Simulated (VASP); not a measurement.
Here is a VASP 6.6.1 calculation.

INCAR

```
SYSTEM = LaTe
ALGO     = Normal         ! electronic algorithm
EDIFF    = 1E-6           ! SCF threshold, eV
ENCUT    = 520            ! plane-wave cutoff, eV
GGA      = PS             ! functional
ISIF     = 2              ! what is computed and relaxed
ISMEAR   = 0              ! smearing method
LASPH    = .TRUE.         ! aspherical terms in the spheres
LCHARG   = .TRUE.         ! write CHGCAR
LELF     = .TRUE.         ! ELF
LREAL    = .FALSE.        ! projectors in reciprocal space
LVHAR    = .TRUE.       
LWAVE    = .FALSE.        ! write WAVECAR
NBANDS   = 16             ! bands
NELM     = 60             ! most SCF steps
PREC     = Accurate       ! precision mode
SIGMA    = 0.1            ! smearing width, eV
```

KPOINTS

```
k-points
0
G
  7 7 7
  0 0 0
```

POSCAR

```
LaTe
1.0
    4.0132898734      0.0000000000      0.0000000000
    0.0000000000      4.0132898734      0.0000000000
    0.0000000000      0.0000000000      4.0132898734
La Te
1 1
Direct
    0.0000000000      0.0000000000      0.0000000000
    0.5000000000      0.5000000000      0.5000000000
```

Potentials or basis: VASP PAW PBE potentials, release 64 (La, Te).

The run is started by

```bash
$ cat potpaw_PBE.64/La/POTCAR potpaw_PBE.64/Te/POTCAR > POTCAR
$ mpirun -np 1 vasp_std > vasp.out
```

(1) Predict the pressure.

## Answers

(1) -5.5 GPa.

Caveat: the PAW data sets were made with another functional, which shifts forces and pressure a little.

Run time: the PBEsol single point behind this (2 atoms in its input) took 26 s of wall time on one MPI rank of Intel Xeon 6975P-C. The host was shared, so the time is rough.
